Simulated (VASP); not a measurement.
ZnSe (zinc blende): the bulk modulus from VASP (plane waves, PAW) at several levels of theory. Static lattice, third-order Birch-Murnaghan fit over five volumes.  The measured value holds thermal and zero-point effects that the static calculation lacks.

```csv
level,bulk modulus (GPa),error against measurement
LDA,71.4,+14.4 %
PBE,56.7,-9.2 %
PBEsol,65.0,+4.1 %
SCAN,66.6,+6.7 %
r2SCAN,65.8,+5.4 %
```

Measured: 62.4 GPa (as given by Cormac Toher et al., Physical Review Materials (2017), arXiv:1611.05714).

The cell of the LDA run:

```
CELL_PARAMETERS angstrom
      0.00000     2.78862     2.78862
      2.78862     0.00000     2.78862
      2.78862     2.78862     0.00000
ATOMIC_POSITIONS crystal
  Zn 0.00000 0.00000 0.00000
  Se 0.25000 0.25000 0.25000
```

Only levels that ran to the end are used. Left out are those held back, those with too coarse a band path, GW runs whose mesh misses a band edge, hybrids' fits of cells that aren't cubic and levels without matching references; a question may draw on a part of the rest.

The compound is ZnSe in the zinc blende structure.
